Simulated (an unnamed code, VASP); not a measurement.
# TaC: VASP beside the unnamed code, part 2 of 2

One calculation is typed for both programs; each brings its own data sets. How far apart do they land? The cell is taken from a series of runs on this material, whose earlier steps may have relaxed, scaled, displaced or heated it; both programs get it as it stands.

VASP 6.6.1 and the unnamed code.

So far: The structure; VASP: zone-centre phonons, PBEsol.

## (3) the unnamed code: zone-centre phonons, PBEsol

Level of this step: the unnamed code beside VASP: Kohn-Sham DFT, plane waves, PBEsol (unnamed code).

The unnamed code runs on its PAW soft_1 files.

The same cell, functional, mesh and smearing now go to the unnamed code, which takes its cutoff from its data sets.

The input, input.yaml:

```yaml
crystal:
  lattice:
    - [0.0, 2.1309709551, 2.2499531533]
    - [2.1309709551, 0.0, 2.2499531533]
    - [2.1309709551, 2.1309709551, 0.0]
  atoms:
    - { symbol: C, position: [0.5, 0.5, 0.5] }
    - { symbol: Ta, position: [0.0, 0.0, 0.0] }
kpoints:
  mp_grid: { grid: [16, 16, 16] }
hamiltonian:
  xc: pbesol
  pseudopotentials: { kind: paw, paw: { folder: soft_1 }, xc_functional: pbe }
scf:
  occupations: { method: methfessel_paxton, width: 0.2 }
output:
  eigenvalues: true
phonons:
  method: dfpt
```

Command:

```bash
$ dft run input.yaml --threads 4 --pin off --max-ram 10240MiB --backend cpu --events-out ev --progress --plain --runs-dir out
```

Numbers of over 12 decimals in the logs are rounded to 6 here.

Output:

```text
zone centre: on kpoints.mp_grid the ground state, and the responses unless they are solved on pairs of k-points, stand on 621 of the mesh's 4096 k-points, reduced under 8 symmetry operations, with k and −k counted as one. Each operation leaves every solved displacement unchanged or reverses it
Engine: dft, aarch64-unknown-linux-gnu
Pseudopotentials: kind: paw
Pseudopotential: C, paw, valence charge 4, recommended cutoff 420 eV (normal), soft_1/C.paw
Pseudopotential: Ta, paw, valence charge 13, recommended cutoff 420 eV (normal), soft_1/Ta.paw
Functional definition: PBEsol
  exchange = pbesol_x
  correlation = pbesol_c
Crystal: 2 atoms, lattice volume = 20.434 Å³
Basis set: ecut = 420 eV, 379 PW (Γ), exchange–correlation on 48×48×48 points (8 copies of the dense FFT grid, shifted against one another)
Bands: 13, of which v1, the nominal top of the filled ones, is band 9 counted from 1 (8 counted from 0)
Symmetry: 16 space group operations
k-points: 621 of 4096 (irreducible under 8 space group operations)
Non-local potential: C, projectors of the file, l = 0: 2, l = 1: 2, l = 2: 1
Non-local potential: Ta, projectors of the file, l = 0: 3, l = 1: 2, l = 2: 2, l = 3: 1
PAW form: soft (Blöchl's): semilocal exchange-correlation on the pseudo side does not see the compensation charge
PAW frozen core: C, regenerated for the run's functional, and the local potential with it (the file was generated under x = pbe(κ = 0.804, μ = 0.219515), c = pbe(β = 0.066725))
PAW frozen core: Ta, regenerated for the run's functional, and the local potential with it (the file was generated under x = pbe(κ = 0.804, μ = 0.219515), c = pbe(β = 0.066725))
PAW one-centre angular grid: C, 110 points (default); XC on 64 Gauss nodes
PAW one-centre angular grid: Ta, 590 points (default); XC on 64 Gauss nodes
Initial density: superposition of atomic densities (chi_scale 0.1, normalization cell, long waves kept (reshape's long-wave potential 0.00 eV rms))
Initial wavefunctions: pseudopotential atomic-orbital guess
Functional: x = pbesol(κ = 0.804, μ = 0.123457), c = pbesol(β = 0.046)
SCF iter   1: F=—  HF=-10056.178691 eV  |F-HF|=—  |Δ(HF+E_count)|=         —  Δρ=1.14e-1  dr2=3.52e0  ethr=3.10e-3  ⟨swp⟩=5.0  Hψ=38922  notcnv=0
preconditioner: auto → none  [metal: Δε(μ)=0.041 eV  Ē_g=11.757 eV  σ=0.200 eV  W_gap=0.17  n_scr=8 (ndim 8)  ℏωp=24.6 eV  f_vac=0.000  D(μ)=0.38/eV (n_scr^D=0)  sad-step TF]
SCF iter   2: F=—  HF=-10055.697358 eV  |F-HF|=—  |Δ(HF+E_count)|=   4.81e-1  S|Δr|=    0.00e0  Δρ=7.86e-2  dr2=1.70e0  ethr=3.10e-3  ⟨swp⟩=2.0  Hψ=14496  notcnv=0  defer=148
SCF iter   3: F=—  HF=-10055.238774 eV  |F-HF|=—  |Δ(HF+E_count)|=   4.59e-1  S|Δr|=    0.00e0  Δρ=4.39e-3  dr2=1.63e-3  ethr=3.10e-3  ⟨swp⟩=5.0  Hψ=60877  notcnv=0
automatic band count: the SCF goes on with 17 bands, as 13 were too few: they end inside the smearing window of the response
SCF iter   4: F=—  HF=-10055.238816 eV  |F-HF|=—  |Δ(HF+E_count)|=   4.23e-5  S|Δr|=    0.00e0  Δρ=9.26e-4  dr2=1.33e-4  ethr=9.61e-6  ⟨swp⟩=2.5  Hψ=20835  notcnv=0
SCF iter   5: F=—  HF=-10055.238838 eV  |F-HF|=—  |Δ(HF+E_count)|=   2.21e-5  S|Δr|=    0.00e0  Δρ=1.00e-4  dr2=1.30e-6  ethr=7.84e-7  ⟨swp⟩=2.5  Hψ=13240  notcnv=0
SCF iter   6: F=—  HF=-10055.238839 eV  |F-HF|=—  |Δ(HF+E_count)|=   4.22e-8  S|Δr|=    0.00e0  Δρ=6.44e-6  dr2=4.86e-9  ethr=7.65e-9  ⟨swp⟩=2.5  Hψ=13386  notcnv=0
SCF iter   7: F=—  HF=-10055.238839 eV  |F-HF|=—  |Δ(HF+E_count)|=  4.89e-10  S|Δr|=    0.00e0  Δρ=1.17e-6  dr2=1.23e-10  ethr=2.86e-11  ⟨swp⟩=2.5  Hψ=13961  notcnv=0
SCF iter   8: F=-10055.238839 eV  HF=-10055.238839 eV  |F-HF|=5.46e-12  |Δ(HF+E_count)|=  1.82e-12  S|Δr|=    0.00e0  Δρ=1.33e-7  dr2=9.55e-13  ethr=1.00e-12  ⟨swp⟩=8.5  Hψ=46349  notcnv=0
SCF 1 converged in 8 iterations: F = -10055.238839 eV  dr2 = 9.55e-13
  greatest PAW one-centre occupation: 0.999 electrons in one spin orbital (limit 2), on the Ta atom at site 1 (counted from 0), in its partial waves of l = 0
DFPT response loops at Γ: preconditioner auto → Kerker (q_TF=auto, 2.646 Å⁻¹) (partly filled bands, converged f_vac=0.000); β = 1.00, the filter's whole step (`scf.mixing.beta` (0.50) is not read by the response loops under this deck's `scf.mixing.preconditioner`; to damp them name `kerker` or `kerker_dos`, under which they read `scf.mixing.beta`, and type it under 1.00, their step now; both keys bind the ground state too); Broyden in place of MSR1
SCF converged after 8 iterations
Stability not checked: this state was not tested for a lower state beside it, because cold or Methfessel-Paxton smearing, or corrected tetrahedra, fill the levels in a way that the test cannot read (fill_not_monotonic; see scf.lower_state_search)
Free energy (F): -10055.238839 eV
Harris-Foulkes:  -10055.238839 eV  (|F-HF|=5.46e-12)
Internal energy: -10055.237809 eV  (E = F + TS)
E sigma→0 (E₀):  -10055.238581 eV
Entropy (-TS):   -0.001029 eV (-0.515 meV/atom)
Fermi energy:    21.500885 eV
--- Per-component energies (eV) ---
  E_band       = -39.444652
  E_kinetic    = 487.062831
  E_local      = -501.011183  (includes V_loc(G=0)·N_el)
  E_nonlocal   = 15.669033
  E_hartree    = 184.044723
  E_xc         = -369.107565
  E_vxc        = -295.921159  (∫ρ·V_xc dr)
  E_paw        = -8277.960544  (= ΣΔE_a)
  E_vpaw       = -113.333727  (= ΣTr[D̂ρ^β])
  E_aug_tail   = 0.000107  (compensation charges beyond the density's cutoff)
  E_ewald      = -1594.170024
  E_core_change = 0.234813  (= ΣΔE_core)
  E_smearing   = -0.001029  (= −TS)
  E_closure    = -0.000000  (closes the sum)
  Σ components = -10055.238839   (vs F -10055.238839, Δ=0.00e0)
--- Band table (eV; the first three rows and the last of 621) ---
  k-point 0: bands = [... 5 lower, 19.5430, 20.2607, 20.2607, 20.7472, 21.1167, 21.1167, 21.6901, 22.6486, ... 4 higher]
  k-point 1: bands = [... 5 lower, 19.2526, 19.5601, 20.0117, 20.5003, 20.7088, 21.4050, 22.6485, 23.5435, ... 4 higher]
  k-point 2: bands = [... 5 lower, 18.2782, 18.6213, 19.0317, 20.6541, 20.8886, 21.8498, 24.0688, 25.0482, ... 4 higher]
  k-point 620: bands = [... 5 lower, 16.4449, 16.5077, 20.0241, 20.0241, 24.4437, 26.1164, 26.1164, 28.8262, ... 4 higher]
--- Phonons (Γ-DFPT): 4 representative perturbations + reference, on 621 of 4096 k-points (Σ response iterations 12) ---
  k mesh reduced under 8 symmetry operations, with k and −k counted as one. Each operation leaves every solved displacement unchanged or reverses it
  ASR residual: 2.252e-5 → 0.000e0 eV/Å²; symmetrization residual: 3.854e-7 eV/Å²
  ASR residual per site (eV/Å²): 2.25e-5 1.41e-5
  Γ frequencies (cm⁻¹): 0.00 0.00 0.00 488.39 703.77 703.77
  non-analytic LO–TO correction: not included (Born effective charges unavailable; polar crystals: no LO–TO splitting at Γ)
```

It took 22 s on 4 threads of Arm Neoverse V1, shared host; peak memory 0.79 GiB.

## (4) Differences

Known differences besides the potentials themselves: the data sets hold 17 valence electrons in the unnamed code (on its PAW soft_1 files) and 15 in VASP; the cutoff is 420 eV in the unnamed code and 600 eV in VASP; the unnamed code makes its cores anew for this functional, VASP keeps those of its PBE data sets. Total energies have different zeros and are not compared.

The two programs side by side:

```tsv
quantity	unnamed code	VASP	difference
optical mode 1 (cm⁻¹)	488.4	488.7	-0.06 %
optical mode 2 to 3 (cm⁻¹)	703.8	705.8	-0.29 %
```

Modes are paired by rising frequency, not by their patterns, so a pair may set unlike modes beside each other; they are those without the splitting of longitudinal modes.

## (5) Summary of results

| Property | Result |
| --- | --- |
| r.m.s. difference of the optical zone-centre modes, each program's sorted by frequency (zone-centre phonons, PBEsol) | 1.7 cm⁻¹ |

In words: The r.m.s. difference of the optical zone-centre modes, each program's sorted by frequency is 1.7 cm⁻¹ (zone-centre phonons, PBEsol). The data sets hold unlike numbers of valence electrons (17 in the unnamed code and 15 in VASP), so part of the differences may come from the potentials. Such differences can come from data sets, numerical settings and the points named under the comparisons, not from the functional's error against experiment.

[Lines on the potential files, build, host, timing and source positions are cut from VASP's logs without a mark.]

[Logs are printed without paths, hosts, clocks, repeated set-up lines and the standing remarks that a program may print on its own settings, such as how far it seeks lower states.]

[Hosts, paths, dates, database ids (printed as entryN), source tags and the programs' standing remarks are cut or masked in the printed files.]

[VASP runs that did not converge can be left out without a line of their own.]
